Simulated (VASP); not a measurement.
# SrB2Rh2 (Fddd) in VASP: a series of runs

The runs below take SrB2Rh2 through single point, with r2SCAN.

All numbers are computed with VASP 6.6.1; they aren't measurements. Logs are shortened: lines on timing, memory, paths and dates and some standing lists are left out, and cuts for length are marked.

### Step 1. The cell of the first run

The structure is orthorhombic, space group Fddd (No. 70). The conventional cell has a = 5.973 Å, b = 9.262 Å, c = 10.470 Å, α = 90.00°, β = 90.00°, γ = 90.00°. Sr (site symmetry 222) has 10 B at 3.02 to 3.39 Å and 10 Rh at 3.02 to 3.86 Å and 4 Sr at 3.80 Å within 4.0 Å. B (site symmetry 2) has 4 Rh at 2.07 to 2.11 Å within 2.7 Å. Rh (site symmetry 2) has 4 B at 2.07 to 2.11 Å and 3 Rh at 2.74 to 2.76 Å within 2.8 Å.

### Step 2. Single point, r2SCAN

POSCAR reads:

```
SrB2Rh2
1.0
    0.0000000000      4.6311880200      5.2348287000
    2.9866163700      0.0000000000      5.2348287000
    2.9866163700      4.6311880200      0.0000000000
Sr B Rh
2 4 4
Direct
    0.7500000000      0.7500000000      0.7500000000
    0.5000000000      0.5000000000      0.5000000000
    0.0763683993      0.4236316007      0.0763683993
    0.4236316007      0.0763683993      0.4236316007
    0.1736316007      0.8263683993      0.1736316007
    0.8263683993      0.1736316007      0.8263683993
    0.1190729518      0.1190729518      0.3809270482
    0.3809270482      0.3809270482      0.1190729518
    0.1309270482      0.1309270482      0.8690729518
    0.8690729518      0.8690729518      0.1309270482
```

INCAR.step1 reads:

```
SYSTEM = SrB2Rh2
PREC = Accurate ; ENCUT = 520
ISMEAR = -1 ; SIGMA = 0.1
LREAL = .FALSE. ; LASPH = .TRUE.
NELM = 60 ; NBANDS = 57
GGA = PE ; ALGO = Normal
EDIFF = 1E-4 ; LWAVE = .TRUE.
LCHARG = .FALSE.
```

INCAR.step2 reads:

```
SYSTEM = SrB2Rh2
PREC = Accurate ; ENCUT = 520
EDIFF = 1E-7 ; ISMEAR = -1
SIGMA = 0.1 ; LREAL = .FALSE.
LASPH = .TRUE. ; NELM = 60
ALGO = Normal ; ISIF = 2
LWAVE = .FALSE. ; LCHARG = .TRUE.
METAGGA = R2SCAN ; LMIXTAU = .TRUE.
LELF = .TRUE. ; LVHAR = .TRUE.
NBANDS = 57 ; ISTART = 1
```

KPOINTS reads:

```
Automatic mesh
0
G
  6 6 6
  0 0 0
```

Potentials or basis: VASP PAW PBE potentials, release 64 (Sr_sv, B, Rh_pv).

The run is started by

```bash
> cat potpaw_PBE.64/Sr_sv/POTCAR potpaw_PBE.64/B/POTCAR potpaw_PBE.64/Rh_pv/POTCAR > POTCAR
> cp INCAR.step1 INCAR
> mpirun -np 1 vasp_std > vasp.out
> cp INCAR.step2 INCAR
> mpirun -np 1 vasp_std > vasp.out
```

OUTCAR:

```text
SYSTEM = SrB2Rh2
   PREC = Accurate
   ENCUT = 520
   EDIFF = 1E-7
   ISMEAR = -1
   LREAL = .FALSE.
   LASPH = .TRUE.
   NELM = 60
   ISIF = 2
   METAGGA = R2SCAN
   ISTART = 1

 ion  position               nearest neighbor table
   1  0.750  0.750  0.750-   3 3.02   4 3.02  10 3.02  10 3.02   9 3.02   9 3.02   6 3.10   5 3.10
                             5 3.10   6 3.10   8 3.29   7 3.29   8 3.29   7 3.29   3 3.39   3 3.39
   2  0.500  0.500  0.500-   5 3.02   6 3.02   8 3.02   7 3.02   7 3.02   8 3.02   4 3.10   3 3.10
                             3 3.10   4 3.10   9 3.29   9 3.29  10 3.29  10 3.29   6 3.39   5 3.39
   3  0.076  0.424  0.076-   9 2.07  10 2.07   7 2.11   8 2.11   1 3.02   2 3.10   2 3.10   1 3.39
                             1 3.39
   4  0.424  0.076  0.424-   9 2.07  10 2.07   7 2.11   8 2.11   1 3.02   2 3.10   2 3.10   1 3.39
                             1 3.39
   5  0.174  0.826  0.174-   7 2.07   8 2.07   9 2.11  10 2.11   2 3.02   1 3.10   1 3.10   2 3.39
                             2 3.39
   6  0.826  0.174  0.826-   7 2.07   8 2.07   9 2.11  10 2.11   2 3.02   1 3.10   1 3.10   2 3.39
                             2 3.39
   7  0.119  0.119  0.381-   5 2.07   6 2.07   3 2.11   4 2.11   8 2.74   9 2.76   9 2.76   2 3.02
                             2 3.02   1 3.29   1 3.29   1 3.86
   8  0.381  0.381  0.119-   5 2.07   6 2.07   3 2.11   4 2.11   7 2.74  10 2.76  10 2.76   2 3.02
                             2 3.02   1 3.29   1 3.29   1 3.86
   9  0.131  0.131  0.869-   3 2.07   4 2.07   5 2.11   6 2.11  10 2.74   7 2.76   7 2.76   1 3.02
                             1 3.02   2 3.29   2 3.29   2 3.86
  10  0.869  0.869  0.131-   3 2.07   4 2.07   5 2.11   6 2.11   9 2.74   8 2.76   8 2.76   1 3.02
                             1 3.02   2 3.29   2 3.29   2 3.86

  LATTYP: Found a face centered orthorhombic cell.
 ALAT       =     5.9732327400
 B/A-ratio  =     1.5506471024
 C/A-ratio  =     1.7527623409

  Lattice vectors:

 A1 = (   0.0000000000,   4.6311880200,   5.2348287000)
 A2 = (   2.9866163700,   0.0000000000,   5.2348287000)
 A3 = (   2.9866163700,   4.6311880200,   0.0000000000)

Analysis of symmetry for initial positions (statically):
=====================================================================
 Subroutine PRICEL returns:
 Original cell was already a primitive cell.

 Routine SETGRP: Setting up the symmetry group for a
 face centered orthorhombic supercell.

 Subroutine GETGRP returns: Found  8 space group operations
 (whereof  4 operations were pure point group operations)
 out of a pool of  8 trial point group operations.

The static configuration has the point symmetry D_2 .
 The point group associated with its full space group is D_2h.

Analysis of symmetry for dynamics (positions and initial velocities):
=====================================================================
 Subroutine PRICEL returns:
 Original cell was already a primitive cell.

 Routine SETGRP: Setting up the symmetry group for a
 face centered orthorhombic supercell.

 Subroutine GETGRP returns: Found  8 space group operations
 (whereof  4 operations were pure point group operations)
 out of a pool of  8 trial point group operations.

The dynamic configuration has the point symmetry D_2 .
 The point group associated with its full space group is D_2h.

 Subroutine INISYM returns: Found  8 space group operations
 (whereof  4 operations are pure point group operations),
 and found     1 'primitive' translations

----------------------------------------------------------------------------------------

                                     Primitive cell

  volume of cell :     144.8119

  direct lattice vectors                    reciprocal lattice vectors
     0.000000000  4.631188020  5.234828700    -0.167413534  0.107963658  0.095514109
     2.986616370  0.000000000  5.234828700     0.167413534 -0.107963658  0.095514109
     2.986616370  4.631188020  0.000000000     0.167413534  0.107963658 -0.095514109

  length of vectors
     6.989372933  6.026882184  5.510696854     0.220921678  0.220921678  0.220921678

  position of ions in fractional coordinates (direct lattice)
     0.750000000  0.750000000  0.750000000
     0.500000000  0.500000000  0.500000000
     0.076368399  0.423631601  0.076368399
     0.423631601  0.076368399  0.423631601
     0.173631601  0.826368399  0.173631601
     0.826368399  0.173631601  0.826368399
     0.119072952  0.119072952  0.380927048
     0.380927048  0.380927048  0.119072952
     0.130927048  0.130927048  0.869072952
     0.869072952  0.869072952  0.130927048
[... 26 lines left out ...]
     0.027902256 -0.017993943  0.015919018     0.000000000  0.166666667  0.000000000
     0.027902256  0.017993943 -0.015919018     0.000000000  0.000000000  0.166666667

  Length of vectors
     0.036820280  0.036820280  0.036820280

  Shift w.r.t. Gamma in fractional coordinates (k-lattice)
     0.000000000  0.000000000  0.000000000

 Subroutine IBZKPT returns following result:
 ===========================================

 Found     46 irreducible k-points:

 Following reciprocal coordinates:
            Coordinates               Weight
  0.000000  0.000000  0.000000      1.000000
  0.166667  0.000000  0.000000      8.000000
  0.333333  0.000000  0.000000      8.000000
  0.500000  0.000000 -0.000000      4.000000
  0.166667  0.166667  0.000000      2.000000
  0.333333  0.166667  0.000000      8.000000
[... 16 lines left out ...]
 -0.166667  0.166667  0.166667      8.000000
  0.500000  0.333333  0.166667      4.000000
 [... further k-points ...]
   k-points           NKPTS =     46   k-points in BZ     NKDIM =     46   number of bands    NBANDS=     57
   number of dos      NEDOS =    301   number of ions     NIONS =     10
   total plane-waves  NPLWV = 108864
   dimension x,y,z NGX =    54 NGY =   48 NGZ =   42
   dimension x,y,z NGXF=   108 NGYF=   96 NGZF=   84
   ions per type =               2   4   4
   NGX,Y,Z   is equivalent  to a cutoff of  12.84, 13.24, 12.67 a.u.
   NGXF,Y,Z  is equivalent  to a cutoff of  25.69, 26.48, 25.34 a.u.
 SYSTEM =  SrB2Rh2
   PREC   = accura    normal or accurate (medium, high low for compatibility)
   ISTART =      1    job   : 0-new  1-cont  2-samecut
   ICHARG =      0    charge: 1-file 2-atom 10-const
   ISPIN  =      1    spin polarized calculation?
   LNONCOLLINEAR =      F non collinear calculations
   LSORBIT =      F    spin-orbit coupling
   LASPH  =      T    aspherical Exc in radial PAW
   ENCUT  =  520.0 eV  38.22 Ry    6.18 a.u.  13.00 11.21 10.25*2*pi/ulx,y,z
   NELM   =     60;   NELMIN=  2; NELMDL=  0     # of ELM steps
   EDIFF  = 0.1E-06   stopping-criterion for ELM
   LREAL  =      F    real-space projection
   EDIFFG = 0.1E-05   stopping-criterion for IOM
   NSW    =      0    number of steps for IOM
   IBRION =     -1    ionic relax: 0-MD 1-quasi-New 2-CG
   NFREE  =      0    steps in history (QN), initial steepest desc. (CG)
   ISIF   =      2    stress and relaxation
   ISYM   =      2    0-nonsym 1-usesym 2-fastsym
   POTIM  = 0.5000    time-step for ionic-motion
   TEBEG  =    0.0;   TEEND  =   0.0 temperature during run
   PSTRESS=    0.0 pullay stress
   NELECT =      92.0000    total number of electrons
   NUPDOWN=      -1.0000    fix difference up-down
   EMIN   =  10.00;   EMAX   =-10.00  energy-range for DOS
   EFERMI =   0.00;   METHOD = LEGACY
   ISMEAR =    -1;   SIGMA  =   0.10  broadening in eV -4-tet -1-fermi 0-gaus
   EFERMI_NEDOS =   21; number of points for ismear=-14 and -15
   IALGO  =     38    algorithm
   IMIX   =      4    mixing-type and parameters
     AMIX     =   0.40;   BMIX     =  1.00
     AMIX_MAG =   1.60;   BMIX_MAG =  1.00
  volume/ion in A,a.u.               =      14.48        97.72
  Fermi-wavevector in a.u.,A,eV,Ry     =   1.407352  2.659509 26.948230  1.980639
  Thomas-Fermi vector in A             =   2.529620
   LORBIT       =      0    0 simple, 1 ext, 2 COOP (PROOUT), +10 PAW based schemes
   METAGGA = R2SCAN    functional components
   LHFCALC =     F    Hartree Fock is set to
   AEXX    =    0.0000 exact exchange contribution
   IVDW    =     0    specifies the selected vdW correction
   LEPSILON=     F    determine dielectric tensor
   LRPA    =     F    only Hartree local field effects (RPA)
 non-spin polarized calculation
  energy-cutoff  :      520.00
  volume of cell :      144.81
 maximum number of plane-waves:      3912
 NGX is ok and might be reduce to    54
   NGX = 25   NGY = 23   NGZ = 21

 number of electron      92.0000003 magnetization

 Free energy of the ion-electron system (eV)
  ---------------------------------------------------
  ext. energy  EPLUGINS =         0.00000000
  ---------------------------------------------------
  free energy    TOTEN  =      -162.49279152 eV

  energy without entropy =     -162.43321843  energy(sigma->0) =     -162.46300498

 E-fermi :   7.2821     XC(G=0): -12.4102

 val. band max:        7.2149141673   @ k =   0.5000   0.0000   0.1667
 cond. band min:       7.3020480230   @ k =   0.5000   0.3333   0.1667
 fundamental gap:      0.0871338557
 Fermi energy:         7.2820733915

 k-point     1 :       0.0000    0.0000    0.0000
  band No.  band energies     occupation
      1     -41.5012      2.00000
      2     -41.4892      2.00000
      3     -41.2966      2.00000
      4     -41.2486      2.00000
      5     -41.1444      2.00000
      6     -41.1390      2.00000
[... 1429 lines left out ...]
     56      12.5600      0.00000
     57      13.4312      0.00000

 [... further k-points ...]

------------------------ aborting loop because EDIFF is reached ----------------------------------------

  FORCE on cell =-STRESS in cart. coord.  units (eV):
  Direction    XX          YY          ZZ          XY          YZ          ZX
  --------------------------------------------------------------------------------------
  -------------------------------------------------------------------------------------
  Total        6.1866969      6.9442450      6.4493685      0.0000000      0.0000000      0.0000000
  in kB       68.4486831     76.8300817     71.3548417      0.0000000      0.0000000      0.0000000
  external PRESSURE =      72.2112022 kB  Pullay stress =       0.0000000 kB

 VOLUME and BASIS-vectors are now :
 -----------------------------------------------------------------------------
  energy-cutoff  :      520.00
  volume of cell :      144.81
      direct lattice vectors                 reciprocal lattice vectors
     0.000000000  4.631188020  5.234828700    -0.167413534  0.107963658  0.095514109
     2.986616370  0.000000000  5.234828700     0.167413534 -0.107963658  0.095514109
     2.986616370  4.631188020  0.000000000     0.167413534  0.107963658 -0.095514109

 POSITION                                       TOTAL-FORCE (eV/Angst)
 -----------------------------------------------------------------------------------
      4.47992      6.94678      7.85224         0.000000      0.000000     -0.000000
      2.98662      4.63119      5.23483         0.000000      0.000000      0.000000
      1.49331      0.70735      2.61741         0.000000     -0.007134     -0.000000
      1.49331      3.92384      2.61741         0.000000      0.007134     -0.000000
      2.98662      1.60824      5.23483        -0.000000      0.007134      0.000000
      2.98662      7.65413      5.23483        -0.000000     -0.007134      0.000000
      1.49331      2.31559      1.24665         0.000000      0.000000     -0.001392
      1.49331      2.31559      3.98818         0.000000      0.000000      0.001392
      2.98662      4.63119      1.37076        -0.000000      0.000000      0.001392
      2.98662      4.63119      9.09890        -0.000000      0.000000     -0.001392
 -----------------------------------------------------------------------------------
    total drift:                               -0.000000      0.000000      0.000000

  FREE ENERGIE OF THE ION-ELECTRON SYSTEM (eV)
  ---------------------------------------------------
  free  energy   TOTEN  =      -162.4927915194 eV

  energy  without entropy=     -162.4332184323  energy(sigma->0) =     -162.46300498
```

Run time: 42 min. Hardware: 1 thread of AMD EPYC (Zen 4), shared host; peak memory 0.53 GiB.

What came out:

- Free energy: -162.4928 eV
- Pressure: 7.2 GPa
- Largest force: 0.007 eV/Å
- Band gap on the k mesh: zero (bands 46 and 47 overlap by 0.55 eV)

Forces on the atoms (eV/Å):
```
Sr   0.000  0.000  0.000
Sr   0.000  0.000  0.000
B    0.000 -0.007  0.000
B    0.000  0.007  0.000
B    0.000  0.007  0.000
B    0.000 -0.007  0.000
Rh   0.000  0.000 -0.001
Rh   0.000  0.000  0.001
Rh   0.000  0.000  0.001
Rh   0.000  0.000 -0.001
```

Caveat: the cell stands under pressure; the PAW data sets were made with another functional, which shifts forces and pressure a little.

[end of part 1 of 2]

The gap in the log of VASP goes by the Fermi energy; the results here count the filled bands.